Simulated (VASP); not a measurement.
# AgPt3 (Pm-3m) in VASP: a series of runs

The runs below take AgPt3 through single point, with PBEsol.

Program: VASP 6.6.1. These are calculated values, not measurements. Logs are shortened: lines on timing, memory, paths and dates and some standing lists are left out, and cuts for length are marked.

## 1. The cell of the first run

Symmetry: Pm-3m, No. 221, cubic system. Conventional cell: a = 3.900 Å, b = 3.900 Å, c = 3.900 Å, α = 90.00°, β = 90.00°, γ = 90.00°. Ag (site symmetry m-3m) has 12 Pt at 2.76 Å within 3.6 Å. Pt (site symmetry 4/mmm) has 4 Ag at 2.76 Å and 8 Pt at 2.76 Å within 3.6 Å.

## 2. Single point, PBEsol

The input, INCAR:

```
SYSTEM = AgPt3
  PREC = Accurate
  ENCUT = 500
  EDIFF = 1E-6
  ISMEAR = 1
  SIGMA = 0.1
  LREAL = .False.
  LASPH = .True.
  NELM = 120
  ALGO = Normal
  ISIF = 2
  LWAVE = .False.
  LCHARG = .True.
  GGA = PS
  LELF = .True.
  LVHAR = .True.
  NBANDS = 28
  GGA_COMPAT = .False.
```

The input, KPOINTS:

```
regular mesh
0
Gamma
  6 6 6
  0 0 0
```

The input, POSCAR:

```
AgPt3
1.0
    3.9000000000      0.0000000000      0.0000000000
    0.0000000000      3.9000000000      0.0000000000
    0.0000000000      0.0000000000      3.9000000000
Ag Pt
1 3
Direct
    0.0000000000      0.0000000000      0.0000000000
    0.0000000000      0.5000000000      0.5000000000
    0.5000000000      0.0000000000      0.5000000000
    0.5000000000      0.5000000000      0.0000000000
```

Potentials or basis: VASP PAW PBE potentials, release 64 (Ag, Pt).

Command:

```sh
$ cat potpaw_PBE.64/Ag/POTCAR potpaw_PBE.64/Pt/POTCAR > POTCAR
$ mpirun -np 1 vasp_std > vasp.out
```

OUTCAR:

```text
SYSTEM = AgPt3
   PREC = Accurate
   ENCUT = 500
   EDIFF = 1E-6
   ISMEAR = 1
   LREAL = .False.
   LASPH = .True.
   NELM = 120
   ISIF = 2
   GGA = PS

 ion  position               nearest neighbor table
   1  0.000  0.000  0.000-   2 2.76   3 2.76   4 2.76   2 2.76   3 2.76   2 2.76   4 2.76   2 2.76
                             3 2.76   4 2.76   3 2.76   4 2.76
   2  0.000  0.500  0.500-   1 2.76   3 2.76   4 2.76   1 2.76   4 2.76   1 2.76   3 2.76   1 2.76
                             3 2.76   4 2.76   4 2.76   3 2.76
   3  0.500  0.000  0.500-   1 2.76   2 2.76   4 2.76   1 2.76   4 2.76   2 2.76   4 2.76   4 2.76
                             1 2.76   2 2.76   1 2.76   2 2.76
   4  0.500  0.500  0.000-   1 2.76   2 2.76   3 2.76   2 2.76   3 2.76   1 2.76   3 2.76   3 2.76
                             1 2.76   2 2.76   2 2.76   1 2.76

  LATTYP: Found a simple cubic cell.
 ALAT       =     3.9000000000

  Lattice vectors:

 A1 = (   3.9000000000,   0.0000000000,   0.0000000000)
 A2 = (   0.0000000000,   3.9000000000,   0.0000000000)
 A3 = (   0.0000000000,   0.0000000000,   3.9000000000)

Analysis of symmetry for initial positions (statically):
=====================================================================
 Subroutine PRICEL returns:
 Original cell was already a primitive cell.

 Routine SETGRP: Setting up the symmetry group for a
 simple cubic supercell.

 Subroutine GETGRP returns: Found 48 space group operations
 (whereof 48 operations were pure point group operations)
 out of a pool of 48 trial point group operations.

The static configuration has the point symmetry O_h .

Analysis of symmetry for dynamics (positions and initial velocities):
=====================================================================
 Subroutine PRICEL returns:
 Original cell was already a primitive cell.

 Routine SETGRP: Setting up the symmetry group for a
 simple cubic supercell.

 Subroutine GETGRP returns: Found 48 space group operations
 (whereof 48 operations were pure point group operations)
 out of a pool of 48 trial point group operations.

The dynamic configuration has the point symmetry O_h .

 Subroutine INISYM returns: Found 48 space group operations
 (whereof 48 operations are pure point group operations),
 and found     1 'primitive' translations

----------------------------------------------------------------------------------------

                                     Primitive cell

  volume of cell :      59.3190

  direct lattice vectors                    reciprocal lattice vectors
     3.900000000  0.000000000  0.000000000     0.256410256  0.000000000  0.000000000
     0.000000000  3.900000000  0.000000000     0.000000000  0.256410256  0.000000000
     0.000000000  0.000000000  3.900000000     0.000000000  0.000000000  0.256410256

  length of vectors
     3.900000000  3.900000000  3.900000000     0.256410256  0.256410256  0.256410256

  position of ions in fractional coordinates (direct lattice)
     0.000000000  0.000000000  0.000000000
     0.000000000  0.500000000  0.500000000
     0.500000000  0.000000000  0.500000000
     0.500000000  0.500000000  0.000000000

  ion indices of the primitive-cell ions
   primitive index   ion index
                 1           1
                 2           2
                 3           3
                 4           4

----------------------------------------------------------------------------------------

 KPOINTS: regular mesh

Automatic generation of k-mesh.
 Grid dimensions read from file:
 generate k-points for:    6    6    6

 Generating k-lattice:

  Cartesian coordinates                     Fractional coordinates (reciprocal lattice)
     0.042735043  0.000000000  0.000000000     0.166666667  0.000000000  0.000000000
     0.000000000  0.042735043  0.000000000     0.000000000  0.166666667  0.000000000
     0.000000000  0.000000000  0.042735043     0.000000000  0.000000000  0.166666667

  Length of vectors
     0.042735043  0.042735043  0.042735043

  Shift w.r.t. Gamma in fractional coordinates (k-lattice)
     0.000000000  0.000000000  0.000000000

 Subroutine IBZKPT returns following result:
 ===========================================

 Found     20 irreducible k-points:

 Following reciprocal coordinates:
            Coordinates               Weight
  0.000000  0.000000  0.000000      1.000000
  0.166667  0.000000  0.000000      6.000000
  0.333333  0.000000  0.000000      6.000000
  0.500000  0.000000  0.000000      3.000000
  0.166667  0.166667  0.000000     12.000000
  0.333333  0.166667  0.000000     24.000000
[... 12 lines left out ...]
  0.500000  0.500000  0.333333      6.000000
  0.500000  0.500000  0.500000      1.000000
   k-points           NKPTS =     20   k-points in BZ     NKDIM =     20   number of bands    NBANDS=     28
   number of dos      NEDOS =    301   number of ions     NIONS =      4
   total plane-waves  NPLWV =  21952
   dimension x,y,z NGX =    28 NGY =   28 NGZ =   28
   dimension x,y,z NGXF=    56 NGYF=   56 NGZF=   56
   ions per type =               1   3
   NGX,Y,Z   is equivalent  to a cutoff of  11.94, 11.94, 11.94 a.u.
   NGXF,Y,Z  is equivalent  to a cutoff of  23.87, 23.87, 23.87 a.u.
 SYSTEM =  AgPt3
   PREC   = accura    normal or accurate (medium, high low for compatibility)
   ISTART =      0    job   : 0-new  1-cont  2-samecut
   ICHARG =      2    charge: 1-file 2-atom 10-const
   ISPIN  =      1    spin polarized calculation?
   LNONCOLLINEAR =      F non collinear calculations
   LSORBIT =      F    spin-orbit coupling
   LASPH  =      T    aspherical Exc in radial PAW
   ENCUT  =  500.0 eV  36.75 Ry    6.06 a.u.   7.11  7.11  7.11*2*pi/ulx,y,z
   NELM   =    120;   NELMIN=  2; NELMDL= -5     # of ELM steps
   EDIFF  = 0.1E-05   stopping-criterion for ELM
   LREAL  =      F    real-space projection
   EDIFFG = 0.1E-04   stopping-criterion for IOM
   NSW    =      0    number of steps for IOM
   IBRION =     -1    ionic relax: 0-MD 1-quasi-New 2-CG
   NFREE  =      0    steps in history (QN), initial steepest desc. (CG)
   ISIF   =      2    stress and relaxation
   ISYM   =      2    0-nonsym 1-usesym 2-fastsym
   POTIM  = 0.5000    time-step for ionic-motion
   TEBEG  =    0.0;   TEEND  =   0.0 temperature during run
   PSTRESS=    0.0 pullay stress
   NELECT =      41.0000    total number of electrons
   NUPDOWN=      -1.0000    fix difference up-down
   EMIN   =  10.00;   EMAX   =-10.00  energy-range for DOS
   EFERMI =   0.00;   METHOD = LEGACY
   ISMEAR =     1;   SIGMA  =   0.10  broadening in eV -4-tet -1-fermi 0-gaus
   EFERMI_NEDOS =   21; number of points for ismear=-14 and -15
   IALGO  =     38    algorithm
   IMIX   =      4    mixing-type and parameters
     AMIX     =   0.40;   BMIX     =  1.00
     AMIX_MAG =   1.60;   BMIX_MAG =  1.00
  volume/ion in A,a.u.               =      14.83       100.08
  Fermi-wavevector in a.u.,A,eV,Ry     =   1.447454  2.735292 28.505890  2.095124
  Thomas-Fermi vector in A             =   2.565407
   LORBIT       =      0    0 simple, 1 ext, 2 COOP (PROOUT), +10 PAW based schemes
   GGA     = PS    functional components
   LHFCALC =     F    Hartree Fock is set to
   AEXX    =    0.0000 exact exchange contribution
   IVDW    =     0    specifies the selected vdW correction
   LEPSILON=     F    determine dielectric tensor
   LRPA    =     F    only Hartree local field effects (RPA)
 non-spin polarized calculation
 Methfessel and Paxton  Order N= 1 SIGMA  =   0.10
  energy-cutoff  :      500.00
  volume of cell :       59.32
 maximum number of plane-waves:      1532
   NGX = 15   NGY = 15   NGZ = 15

 number of electron      41.0000022 magnetization

 Free energy of the ion-electron system (eV)
  ---------------------------------------------------
  ext. energy  EPLUGINS =         0.00000000
  ---------------------------------------------------
  free energy    TOTEN  =       -23.99072238 eV

  energy without entropy =      -23.98932769  energy(sigma->0) =      -23.99025748

 E-fermi :  10.9120     XC(G=0): -13.6116

 val. band max:       10.8938999666   @ k =   0.5000   0.1667   0.1667
 cond. band min:      11.0351642038   @ k =   0.5000   0.3333   0.3333
 fundamental gap:      0.1412642371
 Fermi energy:        10.9119777392

 k-point     1 :       0.0000    0.0000    0.0000
  band No.  band energies     occupation
      1       1.0009      2.00000
      2       3.7870      2.00000
      3       3.7870      2.00000
      4       3.9431      2.00000
      5       4.2129      2.00000
      6       4.2129      2.00000
[... 20 lines left out ...]
     27      21.0763      0.00000
     28      22.2389      0.00000

 k-point     2 :       0.1667    0.0000    0.0000
  band No.  band energies     occupation
      1       1.3638      2.00000
      2       3.9439      2.00000
      3       4.0276      2.00000
      4       4.1823      2.00000
      5       4.3533      2.00000
      6       4.4285      2.00000
[... 20 lines left out ...]
     27      22.1017      0.00000
     28      22.1017      0.00000

 k-point     3 :       0.3333    0.0000    0.0000
  band No.  band energies     occupation
      1       2.3668      2.00000
      2       4.1855      2.00000
      3       4.6027      2.00000
      4       4.7470      2.00000
      5       4.8111      2.00000
      6       5.0559      2.00000
[... 20 lines left out ...]
     27      20.9465      0.00000
     28      20.9465      0.00000

 k-point     4 :       0.5000    0.0000    0.0000
  band No.  band energies     occupation
      1       3.4044      2.00000
      2       3.9246      2.00000
      3       4.9662      2.00000
      4       5.1836      2.00000
      5       5.2669      2.00000
      6       5.5576      2.00000
[... 454 lines left out ...]
     27      19.0019      0.00000
     28      19.7226      0.00000

 k-point    19 :       0.5000    0.5000    0.3333
  band No.  band energies     occupation
      1       3.7540      2.00000
      2       3.7575      2.00000
      3       3.7575      2.00000
      4       4.3502      2.00000
      5       6.1335      2.00000
      6       6.3455      2.00000
[... 20 lines left out ...]
     27      17.3221      0.00000
     28      18.6666      0.00000

 k-point    20 :       0.5000    0.5000    0.5000
  band No.  band energies     occupation
      1       3.5430      2.00000
      2       3.5430      2.00000
      3       3.5430      2.00000
      4       4.1251      2.00000
      5       6.2308      2.00000
      6       6.2308      2.00000
[... 20 lines left out ...]
     27      16.4077      0.00000
     28      18.1260      0.00000

------------------------ aborting loop because EDIFF is reached ----------------------------------------

  FORCE on cell =-STRESS in cart. coord.  units (eV):
  Direction    XX          YY          ZZ          XY          YZ          ZX
  --------------------------------------------------------------------------------------
  -------------------------------------------------------------------------------------
  Total        2.8587164      2.8587164      2.8587164      0.0000000     -0.0000000      0.0000000
  in kB       77.2125397     77.2125397     77.2125397      0.0000000     -0.0000000      0.0000000
  external PRESSURE =      77.2125397 kB  Pullay stress =       0.0000000 kB

 VOLUME and BASIS-vectors are now :
 -----------------------------------------------------------------------------
  energy-cutoff  :      500.00
  volume of cell :       59.32
      direct lattice vectors                 reciprocal lattice vectors
     3.900000000  0.000000000  0.000000000     0.256410256  0.000000000  0.000000000
     0.000000000  3.900000000  0.000000000     0.000000000  0.256410256  0.000000000
     0.000000000  0.000000000  3.900000000     0.000000000  0.000000000  0.256410256

 POSITION                                       TOTAL-FORCE (eV/Angst)
 -----------------------------------------------------------------------------------
      0.00000      0.00000      0.00000         0.000000      0.000000      0.000000
      0.00000      1.95000      1.95000         0.000000      0.000000      0.000000
      1.95000      0.00000      1.95000         0.000000      0.000000      0.000000
      1.95000      1.95000      0.00000         0.000000      0.000000      0.000000
 -----------------------------------------------------------------------------------
    total drift:                                0.000000      0.000000      0.000000

  FREE ENERGIE OF THE ION-ELECTRON SYSTEM (eV)
  ---------------------------------------------------
  free  energy   TOTEN  =       -23.9907223827 eV

  energy  without entropy=      -23.9893276857  energy(sigma->0) =      -23.99025748
```

It took 26 s on 1 thread of Intel Xeon 8481C, shared host; peak memory 0.17 GiB.

What came out:

- Free energy: -23.9907 eV
- Pressure: 7.7 GPa
- Band gap on the k mesh: zero (an odd number of electrons rules out a gap without spin polarisation)

Caveat: the cell stands under pressure; the PAW data sets were made with another functional, which shifts forces and pressure a little; spin-orbit coupling is left out, which moves the levels of the heavy elements.

(Continued in part 2 of 3.)

The gap in the log of VASP goes by the Fermi energy; the results here count the filled bands.